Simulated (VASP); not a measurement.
# KHfO3 (P1) in VASP: further runs

KHfO3 is run at these levels: r2SCAN; tasks: single point.

Everything below comes from runs of VASP 6.6.1. Logs are shortened: lines on timing, memory, paths and dates and some standing lists are left out, and cuts for length are marked.

## (1) The cell of the first run

The typed cell holds 5 atoms: a = 4.152 Å, b = 4.166 Å, c = 4.160 Å, α = 89.96°, β = 90.02°, γ = 90.08°.

## (2) Single point, r2SCAN

The input, POSCAR:

```
KHfO3
1.0
    4.1517630456     -0.0027613131     -0.0006831590
   -0.0027595047      4.1662715219      0.0013841720
   -0.0006831431      0.0013854965      4.1595317941
K Hf O
1 1 3
Direct
    0.5182872367      0.4977065733      0.5110272469
    0.0031731263     -0.0026332988      0.0283535649
    0.5073134745     -0.0188880349      0.0140613044
   -0.0036229374      0.5040839485     -0.0110051029
    0.0173012657      0.0002461722      0.5132360087
```

The input, INCAR.step1:

```
PREC = Accurate ; ENCUT = 520
ISMEAR = 0 ; SIGMA = 0.1
LREAL = F ; LASPH = T
NELM = 60 ; NBANDS = 26
GGA = PE ; ALGO = Normal
EDIFF = 1E-4 ; LWAVE = T
LCHARG = F
```

The input, INCAR.step2:

```
PREC = Accurate ; ENCUT = 520
EDIFF = 1E-7 ; ISMEAR = 0
SIGMA = 0.1 ; LREAL = F
LASPH = T ; NELM = 60
ALGO = Normal ; ISIF = 2
LWAVE = F ; LCHARG = F
METAGGA = R2SCAN ; LMIXTAU = T
NBANDS = 26 ; ISTART = 1
```

The input, KPOINTS:

```
Automatic mesh
0
Gamma
  5 5 5
```

Potentials or basis: VASP PAW PBE potentials, release 64 (K_sv, Hf_pv, O).

The run is started by

```console
> cat potpaw_PBE.64/K_sv/POTCAR potpaw_PBE.64/Hf_pv/POTCAR potpaw_PBE.64/O/POTCAR > POTCAR
> cp INCAR.step1 INCAR
> mpirun -np 1 vasp_std > vasp.out
> cp INCAR.step2 INCAR
> mpirun -np 1 vasp_std > vasp.out
```

OUTCAR:

```text
PREC = Accurate
   ENCUT = 520
   EDIFF = 1E-7
   ISMEAR = 0
   LREAL = F
   LASPH = T
   NELM = 60
   ISIF = 2
   METAGGA = R2SCAN
   ISTART = 1

 ion  position               nearest neighbor table
   1  0.518  0.498  0.511-   4 2.81   3 2.89   2 3.52   2 3.53   2 3.60   2 3.60   2 3.61   2 3.61
                             2 3.68   2 3.68
   2  0.003  0.997  0.028-   5 2.02   3 2.06   4 2.06   3 2.10   4 2.12   5 2.14   1 3.52   1 3.53
                             1 3.60   1 3.60   1 3.61   1 3.61   1 3.68   1 3.68
   3  0.507  0.981  0.014-   2 2.06   2 2.10   1 2.89
   4  0.996  0.504  0.989-   2 2.06   2 2.12   1 2.81
   5  0.017  0.000  0.513-   2 2.02   2 2.14

  LATTYP: Found a triclinic cell.
 ALAT       =     4.1662726657
 B/A-ratio  =     0.9965175958
 C/A-ratio  =     0.9983821067
 COS(alpha) =     0.0003290037
 COS(beta)  =     0.0006654309
 COS(gamma) =     0.0013274920

  Lattice vectors:

 A1 = (  -0.0027595047,   4.1662715219,   0.0013841720)
 A2 = (  -4.1517630456,   0.0027613131,   0.0006831590)
 A3 = (  -0.0006831431,   0.0013854965,   4.1595317941)

Analysis of symmetry for initial positions (statically):
=====================================================================
 Subroutine PRICEL returns:
 Original cell was already a primitive cell.

 Routine SETGRP: Setting up the symmetry group for a
 triclinic supercell.

 Subroutine GETGRP returns: Found  1 space group operations
 (whereof  1 operations were pure point group operations)
 out of a pool of  2 trial point group operations.

The static configuration has the point symmetry C_1 .

Analysis of symmetry for dynamics (positions and initial velocities):
=====================================================================
 Subroutine PRICEL returns:
 Original cell was already a primitive cell.

 Routine SETGRP: Setting up the symmetry group for a
 triclinic supercell.

 Subroutine GETGRP returns: Found  1 space group operations
 (whereof  1 operations were pure point group operations)
 out of a pool of  2 trial point group operations.

The dynamic configuration has the point symmetry C_1 .

 Subroutine INISYM returns: Found  1 space group operations
 (whereof  1 operations are pure point group operations),
 and found     1 'primitive' translations

----------------------------------------------------------------------------------------

                                     Primitive cell

  volume of cell :      71.9489

  direct lattice vectors                    reciprocal lattice vectors
     4.151763046 -0.002761313 -0.000683159     0.240861643  0.000159520  0.000039505
    -0.002759505  4.166271522  0.001384172     0.000159625  0.240022895 -0.000079923
    -0.000683143  0.001385496  4.159531794     0.000039506 -0.000079846  0.240411707

  length of vectors
     4.151764020  4.166272666  4.159532081     0.240861699  0.240022961  0.240411723

  position of ions in fractional coordinates (direct lattice)
     0.518287237  0.497706573  0.511027247
     0.003173126  0.997366701  0.028353565
     0.507313475  0.981111965  0.014061304
     0.996377063  0.504083949  0.988994897
     0.017301266  0.000246172  0.513236009

  ion indices of the primitive-cell ions
   primitive index   ion index
                 1           1
                 2           2
                 3           3
                 4           4
                 5           5

----------------------------------------------------------------------------------------

 KPOINTS: Automatic mesh

Automatic generation of k-mesh.
 Grid dimensions read from file:
 generate k-points for:    5    5    5

 Generating k-lattice:

  Cartesian coordinates                     Fractional coordinates (reciprocal lattice)
     0.048172329  0.000031904  0.000007901     0.200000000  0.000000000 -0.000000000
     0.000031925  0.048004579 -0.000015985     0.000000000  0.200000000  0.000000000
     0.000007901 -0.000015969  0.048082341     0.000000000 -0.000000000  0.200000000

  Length of vectors
     0.048172340  0.048004592  0.048082345

  Shift w.r.t. Gamma in fractional coordinates (k-lattice)
     0.000000000  0.000000000  0.000000000

 Subroutine IBZKPT returns following result:
 ===========================================

 Found     63 irreducible k-points:

 Following reciprocal coordinates:
            Coordinates               Weight
  0.000000  0.000000  0.000000      1.000000
  0.200000  0.000000 -0.000000      2.000000
  0.400000  0.000000 -0.000000      2.000000
  0.000000  0.200000  0.000000      2.000000
  0.200000  0.200000 -0.000000      2.000000
  0.400000  0.200000 -0.000000      2.000000
[... 16 lines left out ...]
 -0.200000  0.200000  0.200000      2.000000
  0.000000  0.400000  0.200000      2.000000
 [... further k-points ...]
   k-points           NKPTS =     63   k-points in BZ     NKDIM =     63   number of bands    NBANDS=     26
   number of dos      NEDOS =    301   number of ions     NIONS =      5
   total plane-waves  NPLWV =  32768
   dimension x,y,z NGX =    32 NGY =   32 NGZ =   32
   dimension x,y,z NGXF=    64 NGYF=   64 NGZF=   64
   ions per type =               1   1   3
   NGX,Y,Z   is equivalent  to a cutoff of  12.81, 12.77, 12.79 a.u.
   NGXF,Y,Z  is equivalent  to a cutoff of  25.63, 25.54, 25.58 a.u.
 SYSTEM =  unknown system
   PREC   = accura    normal or accurate (medium, high low for compatibility)
   ISTART =      1    job   : 0-new  1-cont  2-samecut
   ICHARG =      0    charge: 1-file 2-atom 10-const
   ISPIN  =      1    spin polarized calculation?
   LNONCOLLINEAR =      F non collinear calculations
   LSORBIT =      F    spin-orbit coupling
   LASPH  =      T    aspherical Exc in radial PAW
   ENCUT  =  520.0 eV  38.22 Ry    6.18 a.u.   7.72  7.75  7.73*2*pi/ulx,y,z
   NELM   =     60;   NELMIN=  2; NELMDL=  0     # of ELM steps
   EDIFF  = 0.1E-06   stopping-criterion for ELM
   LREAL  =      F    real-space projection
   EDIFFG = 0.1E-05   stopping-criterion for IOM
   NSW    =      0    number of steps for IOM
   IBRION =     -1    ionic relax: 0-MD 1-quasi-New 2-CG
   NFREE  =      0    steps in history (QN), initial steepest desc. (CG)
   ISIF   =      2    stress and relaxation
   ISYM   =      2    0-nonsym 1-usesym 2-fastsym
   POTIM  = 0.5000    time-step for ionic-motion
   TEBEG  =    0.0;   TEEND  =   0.0 temperature during run
   PSTRESS=    0.0 pullay stress
   NELECT =      37.0000    total number of electrons
   NUPDOWN=      -1.0000    fix difference up-down
   EMIN   =  10.00;   EMAX   =-10.00  energy-range for DOS
   EFERMI =   0.00;   METHOD = LEGACY
   ISMEAR =     0;   SIGMA  =   0.10  broadening in eV -4-tet -1-fermi 0-gaus
   EFERMI_NEDOS =   21; number of points for ismear=-14 and -15
   IALGO  =     38    algorithm
   IMIX   =      4    mixing-type and parameters
     AMIX     =   0.40;   BMIX     =  1.00
     AMIX_MAG =   1.60;   BMIX_MAG =  1.00
  volume/ion in A,a.u.               =      14.39        97.11
  Fermi-wavevector in a.u.,A,eV,Ry     =   1.311598  2.478560 23.405945  1.720288
  Thomas-Fermi vector in A             =   2.442048
   LORBIT       =      0    0 simple, 1 ext, 2 COOP (PROOUT), +10 PAW based schemes
   METAGGA = R2SCAN    functional components
   LHFCALC =     F    Hartree Fock is set to
   AEXX    =    0.0000 exact exchange contribution
   IVDW    =     0    specifies the selected vdW correction
   LEPSILON=     F    determine dielectric tensor
   LRPA    =     F    only Hartree local field effects (RPA)
 non-spin polarized calculation
 Gauss-broadening in eV      SIGMA  =   0.10
  energy-cutoff  :      520.00
  volume of cell :       71.95
 maximum number of plane-waves:      1950
   NGX = 15   NGY = 15   NGZ = 15

 number of electron      37.0000002 magnetization

 Free energy of the ion-electron system (eV)
  ---------------------------------------------------
  ext. energy  EPLUGINS =         0.00000000
  ---------------------------------------------------
  free energy    TOTEN  =       -82.79097272 eV

  energy without entropy =      -82.78535669  energy(sigma->0) =      -82.78816471

 E-fermi :  -0.0294     XC(G=0): -10.7393

 val. band max:       -0.0909351357   @ k =   0.0000   0.0000   0.0000
 cond. band min:       0.2001570582   @ k =  -0.4000  -0.4000   0.4000
 fundamental gap:      0.2910921939
 Fermi energy:        -0.0293816744

 k-point     1 :       0.0000    0.0000    0.0000
  band No.  band energies     occupation
      1     -29.3147      2.00000
      2     -29.3055      2.00000
      3     -29.3019      2.00000
      4     -28.2167      2.00000
      5     -17.4749      2.00000
      6     -16.9125      2.00000
[... 18 lines left out ...]
     25       8.8034      0.00000
     26       9.7158      0.00000

 k-point     2 :       0.2000    0.0000   -0.0000
  band No.  band energies     occupation
      1     -29.3602      2.00000
      2     -29.3133      2.00000
      3     -29.3011      2.00000
      4     -28.2096      2.00000
      5     -17.3873      2.00000
      6     -16.8705      2.00000
[... 18 lines left out ...]
     25       9.2397      0.00000
     26       9.7957      0.00000

 k-point     3 :       0.4000    0.0000   -0.0000
  band No.  band energies     occupation
      1     -29.4466      2.00000
      2     -29.3110      2.00000
      3     -29.2989      2.00000
      4     -28.1988      2.00000
      5     -17.3497      2.00000
      6     -16.8615      2.00000
[... 572 lines left out ...]
 k-point    23 :      -0.2000    0.2000    0.2000
  band No.  band energies     occupation
      1     -29.3655      2.00000
      2     -29.3569      2.00000
      3     -29.3485      2.00000
      4     -28.2015      2.00000
      5     -17.0872      2.00000
      6     -16.6788      2.00000
[... 18 lines left out ...]
     25      10.0971      0.00000
     26      11.2585      0.00000

 k-point    24 :       0.0000    0.4000    0.2000
  band No.  band energies     occupation
      1     -29.4331      2.00000
      2     -29.3625      2.00000
      3     -29.3001      2.00000
      4     -28.1980      2.00000
      5     -17.2236      2.00000
      6     -16.7221      2.00000
[... 18 lines left out ...]
     25      10.4555      0.00000
     26      10.6149      0.00000

 [... further k-points ...]

------------------------ aborting loop because EDIFF is reached ----------------------------------------

  FORCE on cell =-STRESS in cart. coord.  units (eV):
  Direction    XX          YY          ZZ          XY          YZ          ZX
  --------------------------------------------------------------------------------------
  -------------------------------------------------------------------------------------
  Total       -0.9718396     -1.6236399     -0.8621366      0.0128972      0.0273774      0.0056454
  in kB      -21.6411751    -36.1556326    -19.1982814      0.2871980      0.6096472      0.1257132
  external PRESSURE =     -25.6650297 kB  Pullay stress =       0.0000000 kB

 VOLUME and BASIS-vectors are now :
 -----------------------------------------------------------------------------
  energy-cutoff  :      520.00
  volume of cell :       71.95
      direct lattice vectors                 reciprocal lattice vectors
     4.151763046 -0.002761313 -0.000683159     0.240861643  0.000159520  0.000039505
    -0.002759505  4.166271522  0.001384172     0.000159625  0.240022895 -0.000079923
    -0.000683143  0.001385496  4.159531794     0.000039506 -0.000079846  0.240411707

 POSITION                                       TOTAL-FORCE (eV/Angst)
 -----------------------------------------------------------------------------------
      2.15008      2.07286      2.12597        -0.167583     -0.000650      0.120353
      0.01040      4.15533      0.11932         0.267140      0.131074     -0.850720
      2.10353      4.08620      0.05950        -0.113472      0.297504      0.088710
      4.13465      2.09877      4.11377         0.142960     -0.487393      0.432108
      0.07148      0.00169      2.13481        -0.129045      0.059466      0.209548
 -----------------------------------------------------------------------------------
    total drift:                                0.000076     -0.001223     -0.000154

  FREE ENERGIE OF THE ION-ELECTRON SYSTEM (eV)
  ---------------------------------------------------
  free  energy   TOTEN  =       -82.7909727234 eV

  energy  without entropy=      -82.7853566898  energy(sigma->0) =      -82.78816471
```

It took 2 min on 1 thread of Intel Xeon 6975P-C (Granite Rapids), shared host; peak memory 0.26 GiB.

What came out:

```
Free energy   : -82.7910 eV
Pressure      : -2.6 GPa
Largest force : 0.901 eV/Å
```

Forces on the atoms (eV/Å):
```
K   -0.168 -0.001  0.120
Hf   0.267  0.131 -0.851
O   -0.113  0.298  0.089
O    0.143 -0.487  0.432
O   -0.129  0.059  0.210
```

Caveat: the PAW data sets were made with another functional, which shifts forces and pressure a little; spin-orbit coupling is left out, which moves the levels of the heavy elements; an odd number of electrons without spin polarisation forces a metal; a magnetic or distorted state may lie lower.

[end of part 1 of 2]
